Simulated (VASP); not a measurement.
# Na4Ca4V3MoO16 (a cell with a defect) (Mo_V) in VASP: relaxation of the atoms with PBEsol

Aim: the relaxation of the atoms of Na4Ca4V3MoO16 (a cell with a defect) (Mo_V) with PBEsol.

Program: VASP 6.6.1. These are calculated values, not measurements. Logs are shortened: lines on timing, memory, paths and dates and some standing lists are left out, and cuts for length are marked.

**1. The cell of the first run**

The cell holds a defect, 28 atoms: a = 5.850 Å, b = 9.253 Å, c = 7.106 Å, α = 90.00°, β = 90.00°, γ = 90.00°.

**2. Relaxation of the atoms, PBEsol, collinear spin, ferromagnetic start**

Contents of INCAR:

```
PREC = Accurate ; ENCUT = 520
EDIFF = 1E-6 ; ISMEAR = 0
SIGMA = 0.01 ; LREAL = Auto
LASPH = T ; NELM = 150
ALGO = Normal ; ISIF = 2
LWAVE = F ; LCHARG = F
ISPIN = 2 ; MAGMOM = 0 0 0 0 0 0 0 0 0 0 0 2 0 0 0 0 0 0 0 0 0 0 0 0 0 0 0 0
LORBIT = 11 ; NUPDOWN = 2.0
LMAXMIX = 4 ; GGA = PS
IBRION = 2 ; NSW = 100
EDIFFG = -0.02 ; NELECT = 218.0
NCORE = 4
```

Contents of KPOINTS:

```
Automatic mesh
0
Gamma
  1 1 1
  0.25 0.25 0.25
```

Contents of POSCAR:

```
Na4Ca4V3MoO16
1.0
    5.8495468600      0.0000000000      0.0000000000
    0.0000000000      9.2529522000      0.0000000000
    0.0000000000      0.0000000000      7.1063423100
Na Ca V Mo O
4 4 3 1 16
Direct
    0.0000000000      0.8204061800      0.7500000000
    0.5000000000      0.3204061800      0.7500000000
    0.0000000000      0.1795938200      0.2500000000
    0.5000000000      0.6795938200      0.2500000000
    0.0000000000      0.5000000000      0.5000000000
    0.5000000000      0.0000000000      0.5000000000
    0.0000000000      0.5000000000      0.0000000000
    0.5000000000      0.0000000000      0.0000000000
    0.0000000000      0.1479433700      0.7500000000
    0.5000000000      0.6479433700      0.7500000000
    0.0000000000      0.8520566300      0.2500000000
    0.5000000000      0.3520566300      0.2500000000
    0.0000000000      0.7456174400      0.0575698900
    0.5000000000      0.2456174400      0.0575698900
    0.0000000000      0.2543825600      0.5575698900
    0.5000000000      0.7543825600      0.5575698900
    0.0000000000      0.2543825600      0.9424301100
    0.5000000000      0.7543825600      0.9424301100
    0.0000000000      0.7456174400      0.4424301100
    0.5000000000      0.2456174400      0.4424301100
    0.2411021400      0.0374748300      0.7500000000
    0.7411021400      0.5374748300      0.7500000000
    0.2588978600      0.4625251700      0.2500000000
    0.7588978600      0.9625251700      0.2500000000
    0.2588978600      0.5374748300      0.7500000000
    0.7588978600      0.0374748300      0.7500000000
    0.2411021400      0.9625251700      0.2500000000
    0.7411021400      0.4625251700      0.2500000000
```

Potentials or basis: VASP PAW PBE potentials, release 64 (Na_pv, Ca_sv, V_sv, Mo_sv, O).

Command:

```console
$ cat potpaw_PBE.64/Na_pv/POTCAR potpaw_PBE.64/Ca_sv/POTCAR potpaw_PBE.64/V_sv/POTCAR potpaw_PBE.64/Mo_sv/POTCAR potpaw_PBE.64/O/POTCAR > POTCAR
$ mpirun -np 4 vasp_std > vasp.out
```

OUTCAR:

```text
PREC = Accurate
   ENCUT = 520
   EDIFF = 1E-6
   ISMEAR = 0
   LREAL = Auto
   LASPH = T
   NELM = 150
   ISIF = 2
   ISPIN = 2
   LORBIT = 11
   NUPDOWN = 2.0
   GGA = PS
   IBRION = 2
   NSW = 100
   EDIFFG = -0.02
   NELECT = 218.0

 ion  position               nearest neighbor table
   1  0.000  0.820  0.750-  13 2.29  19 2.29
   2  0.500  0.320  0.750-  14 2.29  20 2.29
   3  0.000  0.180  0.250-  15 2.29  17 2.29
   4  0.500  0.680  0.250-  16 2.29  18 2.29  12 3.03
   5  0.000  0.500  0.500-  15 2.31  19 2.31  22 2.36  23 2.36  25 2.36  28 2.36
   6  0.500  0.000  0.500-  16 2.31  20 2.31  21 2.36  24 2.36  26 2.36  27 2.36
   7  0.000  0.500  0.000-  13 2.31  17 2.31  22 2.36  23 2.36  25 2.36  28 2.36
   8  0.500  0.000  0.000-  14 2.31  18 2.31  21 2.36  24 2.36  26 2.36  27 2.36
   9  0.000  0.148  0.750-  15 1.69  17 1.69  21 1.74  26 1.74
  10  0.500  0.648  0.750-  16 1.69  18 1.69  22 1.74  25 1.74
  11  0.000  0.852  0.250-  13 1.69  19 1.69  24 1.74  27 1.74
  12  0.500  0.352  0.250-  14 1.69  20 1.69  23 1.74  28 1.74   4 3.03
  13  0.000  0.746  0.058-  11 1.69   1 2.29   7 2.31
  14  0.500  0.246  0.058-  12 1.69   2 2.29   8 2.31
  15  0.000  0.254  0.558-   9 1.69   3 2.29   5 2.31
  16  0.500  0.754  0.558-  10 1.69   4 2.29   6 2.31
  17  0.000  0.254  0.942-   9 1.69   3 2.29   7 2.31
  18  0.500  0.754  0.942-  10 1.69   4 2.29   8 2.31
[... 8 lines left out ...]
  27  0.241  0.963  0.250-  11 1.74   8 2.36   6 2.36
  28  0.741  0.463  0.250-  12 1.74   7 2.36   5 2.36

  LATTYP: Found a simple orthorhombic cell.
 ALAT       =     5.8495468600
 B/A-ratio  =     1.2148534716
 C/A-ratio  =     1.5818237586

  Lattice vectors:

 A1 = (  -5.8495468600,   0.0000000000,   0.0000000000)
 A2 = (   0.0000000000,   0.0000000000,   7.1063423100)
 A3 = (   0.0000000000,   9.2529522000,   0.0000000000)

Analysis of symmetry for initial positions (statically):
=====================================================================
 Subroutine PRICEL returns:
 Original cell was already a primitive cell.

 Routine SETGRP: Setting up the symmetry group for a
 simple orthorhombic supercell.

 Subroutine GETGRP returns: Found  4 space group operations
 (whereof  2 operations were pure point group operations)
 out of a pool of  8 trial point group operations.

The static configuration has the point symmetry C_1h.
 The point group associated with its full space group is C_2v.

Analysis of symmetry for dynamics (positions and initial velocities):
[... 221 lines left out ...]
      4     -59.0006      1.00000
      5     -36.1068      1.00000
      6     -36.0901      1.00000
[... 240 lines left out ...]
    120       6.8762      0.00000
    121       7.0107      0.00000
 [bands above 121 left out]

------------------------ aborting loop because EDIFF is reached ----------------------------------------

  FORCE on cell =-STRESS in cart. coord.  units (eV):
  Direction    XX          YY          ZZ          XY          YZ          ZX
  --------------------------------------------------------------------------------------
  -------------------------------------------------------------------------------------
  Total       26.0177866     25.5930477     26.1778153      0.0000000      0.0000000      0.0000000
  in kB      108.3757867    106.6065583    109.0423782      0.0000000      0.0000000      0.0000000
  external PRESSURE =     108.0082411 kB  Pullay stress =       0.0000000 kB
[... 167 lines left out ...]
  FREE ENERGIE OF THE ION-ELECTRON SYSTEM (eV)
  ---------------------------------------------------
  free  energy   TOTEN  =      -204.1372463210 eV

  energy  without entropy=     -204.1341687024  energy(sigma->0) =     -204.13570751

[... ionic steps 4 to 29 ...]

--------------------------------------- Ionic step       30  -------------------------------------------

 number of electron     218.0000021 magnetization       2.0000000

------------------------ aborting loop because EDIFF is reached ----------------------------------------
[... 119 lines left out ...]
--------------------------------------- Ionic step       32  -------------------------------------------

 number of electron     218.0000021 magnetization       2.0000000

 Free energy of the ion-electron system (eV)
  ---------------------------------------------------
  ext. energy  EPLUGINS =         0.00000000
  ---------------------------------------------------
  free energy    TOTEN  =      -204.28754054 eV

  energy without entropy =     -204.28394033  energy(sigma->0) =     -204.28574044

 E-fermi :   0.9825     XC(G=0): -10.0167

 val. band max:        4.9013878997   @ k =   0.2500   0.2500   0.2500
 cond. band min:       4.9147928077   @ k =   0.2500   0.2500   0.2500
 fundamental gap:      0.0134049080
 Fermi energy:         4.9080903535

 spin component 1

 k-point     1 :       0.2500    0.2500    0.2500
  band No.  band energies     occupation
      1     -61.8671      1.00000
      2     -61.8408      1.00000
      3     -61.7791      1.00000
      4     -58.5520      1.00000
      5     -36.0066      1.00000
      6     -35.9819      1.00000
[... 240 lines left out ...]
    120       6.3975      0.00000
    121       6.4472      0.00000
 [bands above 121 left out]

------------------------ aborting loop because EDIFF is reached ----------------------------------------

  FORCE on cell =-STRESS in cart. coord.  units (eV):
  Direction    XX          YY          ZZ          XY          YZ          ZX
  --------------------------------------------------------------------------------------
  -------------------------------------------------------------------------------------
  Total       10.1528408     12.4283455      9.5207707      0.0000000      0.0000000      0.0000000
  in kB       42.2911496     51.7696506     39.6582936      0.0000000      0.0000000      0.0000000
  external PRESSURE =      44.5730313 kB  Pullay stress =       0.0000000 kB
[... 43 lines left out ...]
  FREE ENERGIE OF THE ION-ELECTRON SYSTEM (eV)
  ---------------------------------------------------
  free  energy   TOTEN  =      -204.2875405400 eV

  energy  without entropy=     -204.2839403330  energy(sigma->0) =     -204.28574044

 reached required accuracy - stopping structural energy minimisation

 total charge

# of ion       s       p       d       tot
------------------------------------------
    1        0.053   5.996   0.000   6.049
    2        0.056   5.999   0.000   6.054
    3        0.058   5.997   0.000   6.055
    4        0.060   6.000   0.000   6.060
    5        2.034   5.878   0.283   8.195
    6        2.035   5.880   0.290   8.206
[... 20 lines left out ...]
   27        1.564   3.456   0.000   5.020
   28        1.561   3.454   0.000   5.015
--------------------------------------------------
tot         43.094 128.363  15.230 186.687

 magnetization (x)

# of ion       s       p       d       tot
------------------------------------------
    1        0.001   0.000   0.000   0.001
    2        0.001   0.000   0.000   0.002
    3        0.004   0.001   0.000   0.006
    4        0.005   0.001   0.000   0.006
    5        0.000   0.000   0.008   0.008
    6        0.000   0.000   0.008   0.009
[... 20 lines left out ...]
   27        0.000   0.000   0.000   0.001
   28        0.001   0.062   0.000   0.063
--------------------------------------------------
tot          0.039   0.166   1.521   1.725
```

OSZICAR:

```text
N       E                     dE             d eps       ncg     rms          rms(c)
DAV:   1     0.321336883822E+04    0.32134E+04   -0.11345E+05   532   0.184E+03
DAV:   2     0.317779317909E+03   -0.28956E+04   -0.27802E+04   524   0.557E+02
[... 607 lines left out ...]
DAV:   8    -0.204287531928E+03    0.37549E-04   -0.10741E-04   528   0.224E-02    0.127E-01
DAV:   9    -0.204287535474E+03   -0.35458E-05   -0.30263E-05   528   0.765E-03    0.284E-02
DAV:  10    -0.204287540301E+03   -0.48274E-05   -0.25907E-06   344   0.728E-03    0.307E-02
DAV:  11    -0.204287541301E+03   -0.10004E-05   -0.37676E-06   280   0.372E-03    0.600E-02
DAV:  12    -0.204287539981E+03    0.13205E-05   -0.55848E-06   280   0.286E-03    0.105E-02
DAV:  13    -0.204287540540E+03   -0.55920E-06   -0.18574E-07   280   0.190E-03
  32 F= -.20428754E+03 E0= -.20428574E+03  d E =-.597015E-04  mag=     2.0000
```

CONTCAR:

```text
Na4Ca4V3MoO16
   1.00000000000000
     5.8495468600000002    0.0000000000000000    0.0000000000000000
     0.0000000000000000    9.2529521999999993    0.0000000000000000
     0.0000000000000000    0.0000000000000000    7.1063423099999996
  Na              Ca              V               Mo              O
     4     4     3     1    16
Direct
     1.0000000000000000    0.8230479442653396    0.7500000000000000
     0.5000000000000000    0.3193019009045777    0.7500000000000000
     1.0000000000000000    0.1730776308313266    0.2500000000000000
     0.5000000000000000    0.6847280377119462    0.2500000000000000
     1.0000000000000000    0.5026889591118548    0.4977377587014364
     0.5000000000000000    0.9942929467560169    0.5032705187617599
[... 20 lines left out ...]
     0.2429272326876146    0.9644219207639476    0.2500000000000000
     0.7403288940214116    0.4838399468007792    0.2500000000000000

  0.00000000E+00  0.00000000E+00  0.00000000E+00
  0.00000000E+00  0.00000000E+00  0.00000000E+00
  0.00000000E+00  0.00000000E+00  0.00000000E+00
  0.00000000E+00  0.00000000E+00  0.00000000E+00
  0.00000000E+00  0.00000000E+00  0.00000000E+00
  0.00000000E+00  0.00000000E+00  0.00000000E+00
[... 20 lines left out ...]
  0.00000000E+00  0.00000000E+00  0.00000000E+00
  0.00000000E+00  0.00000000E+00  0.00000000E+00
```

Run time: 61 min. Hardware: 4 MPI ranks of AMD EPYC 7R43 (Zen 3), shared host; peak memory 0.31 GiB.

Results:

```yaml
Free_energy: -204.2875 eV
Energy_gained_by_relaxing: 46.6 meV/atom
Ionic_steps: 32
Largest_force_after_relaxing: 0.020 eV/Å
Net_moment: 2.00 μB per cell
Site_moments: Na +0.00, +0.01; Ca +0.01; V +0.24, +0.18, +0.20; Mo +0.90; O -0.00, +0.02, -0.01, +0.00, +0.06 μB
Valence_electrons_inside_the_program's_atomic_spheres: Na 6.05, 6.06; Ca 8.20, 8.21; V 12.16, 12.21, 12.20; Mo 12.80; O 5.02, 5.03, 5.01
```

Forces in eV/Å, atoms in the order of the input:
```
Na   0.000  0.007  0.000
Na   0.000 -0.002  0.000
Na   0.000 -0.011  0.000
Na   0.000  0.011  0.000
Ca   0.000  0.000  0.000
Ca   0.000  0.003 -0.002
Ca   0.000  0.000  0.000
Ca   0.000  0.003  0.002
V    0.000 -0.001  0.000
V    0.000 -0.013  0.000
V    0.000 -0.003  0.000
Mo   0.000 -0.002  0.000
O    0.000  0.000 -0.002
O    0.000 -0.005  0.007
O    0.000  0.002  0.000
O    0.000  0.002 -0.004
O    0.000  0.002  0.000
O    0.000  0.002  0.004
O    0.000  0.000  0.002
O    0.000 -0.005 -0.007
O    0.003  0.002  0.000
O    0.002 -0.002  0.000
O   -0.019  0.006  0.000
O   -0.001  0.001  0.000
O   -0.002 -0.002  0.000
O   -0.003  0.002  0.000
O    0.001  0.001  0.000
O    0.019  0.006  0.000
```

Step by step:
| step | energy change (eV) | largest force (eV/Å) | pressure (GPa) |
| --- | --- | --- | --- |
| 1 | 0.0000 | 5.2051 | 10.80 |
| 2 | 0.0910 | 3.5287 | 0.02 |
| 3 | -1.1547 | 1.2258 | 4.69 |
| 4 | -1.1761 | 1.4313 | 4.92 |
| 5 | -1.2161 | 0.3306 | 4.77 |
| 6 | -1.2385 | 0.3105 | 5.04 |
| 7 | -1.2387 | 0.3084 | 5.08 |
| 8 | -1.2550 | 0.2324 | 4.83 |
| 9 | -1.2562 | 0.3983 | 4.74 |
| 10 | -1.2681 | 0.2504 | 4.62 |
| 11 | -1.2818 | 0.2516 | 4.28 |
| 12 | -1.2903 | 0.1685 | 4.41 |
| 13 | -1.2923 | 0.2317 | 4.52 |
| 14 | -1.2978 | 0.1379 | 4.54 |
| 15 | -1.2993 | 0.1489 | 4.56 |
| 16 | -1.3022 | 0.1282 | 4.42 |
| 17 | -1.3022 | 0.1393 | 4.41 |
| 18 | -1.3036 | 0.0499 | 4.36 |
| 19 | -1.3036 | 0.0493 | 4.37 |
| 20 | -1.3041 | 0.0407 | 4.47 |
| 21 | -1.3041 | 0.0503 | 4.44 |
| 22 | -1.3044 | 0.0312 | 4.47 |
| 23 | -1.3044 | 0.0761 | 4.46 |
| 24 | -1.3045 | 0.0569 | 4.40 |
| 25 | -1.3047 | 0.0240 | 4.44 |
| 26 | -1.3048 | 0.0321 | 4.41 |
| 27 | -1.3048 | 0.0291 | 4.42 |
| 28 | -1.3048 | 0.0295 | 4.44 |
| 29 | -1.3048 | 0.0335 | 4.43 |
| 30 | -1.3049 | 0.0260 | 4.44 |
| 31 | -1.3049 | 0.0208 | 4.46 |
| 32 | -1.3050 | 0.0198 | 4.46 |

Final structure:
```cif
data_structure
_symmetry_space_group_name_H-M 'P 1'
_symmetry_Int_Tables_number 1
_cell_length_a 5.8495
_cell_length_b 9.2530
_cell_length_c 7.1063
_cell_angle_alpha 90.000
_cell_angle_beta 90.000
_cell_angle_gamma 90.000
_cell_volume 384.63
loop_
_atom_site_label
_atom_site_type_symbol
_atom_site_fract_x
_atom_site_fract_y
_atom_site_fract_z
_atom_site_occupancy
Na1 Na 0.00000 0.82305 0.75000 1
Na2 Na 0.50000 0.31930 0.75000 1
Na3 Na 0.00000 0.17308 0.25000 1
Na4 Na 0.50000 0.68473 0.25000 1
Ca1 Ca 0.00000 0.50269 0.49774 1
Ca2 Ca 0.50000 0.99429 0.50327 1
Ca3 Ca 0.00000 0.50269 0.00226 1
Ca4 Ca 0.50000 0.99429 0.99673 1
V1 V 0.00000 0.14898 0.75000 1
V2 V 0.50000 0.64480 0.75000 1
V3 V 0.00000 0.85249 0.25000 1
Mo1 Mo 0.50000 0.34683 0.25000 1
O1 O 0.00000 0.74812 0.05368 1
O2 O 0.50000 0.23510 0.04297 1
O3 O 0.00000 0.25510 0.55349 1
O4 O 0.50000 0.75189 0.55631 1
O5 O 0.00000 0.25510 0.94651 1
O6 O 0.50000 0.75189 0.94369 1
O7 O 0.00000 0.74812 0.44632 1
O8 O 0.50000 0.23510 0.45703 1
O9 O 0.24086 0.03484 0.75000 1
O10 O 0.74221 0.53308 0.75000 1
O11 O 0.25967 0.48384 0.25000 1
O12 O 0.75707 0.96442 0.25000 1
O13 O 0.25779 0.53308 0.75000 1
O14 O 0.75914 0.03484 0.75000 1
O15 O 0.24293 0.96442 0.25000 1
O16 O 0.74033 0.48384 0.25000 1
```

Caveat: the k points lie up to 1.07 Å⁻¹ apart; the cell carries a net charge on a neutralising background, which shifts energy and pressure; the cell is charged against a uniform background, so pressure and absolute levels hang on convention; the PAW data sets were made with another functional, which shifts forces and pressure a little; the total moment is fixed, so each spin has its own Fermi level.
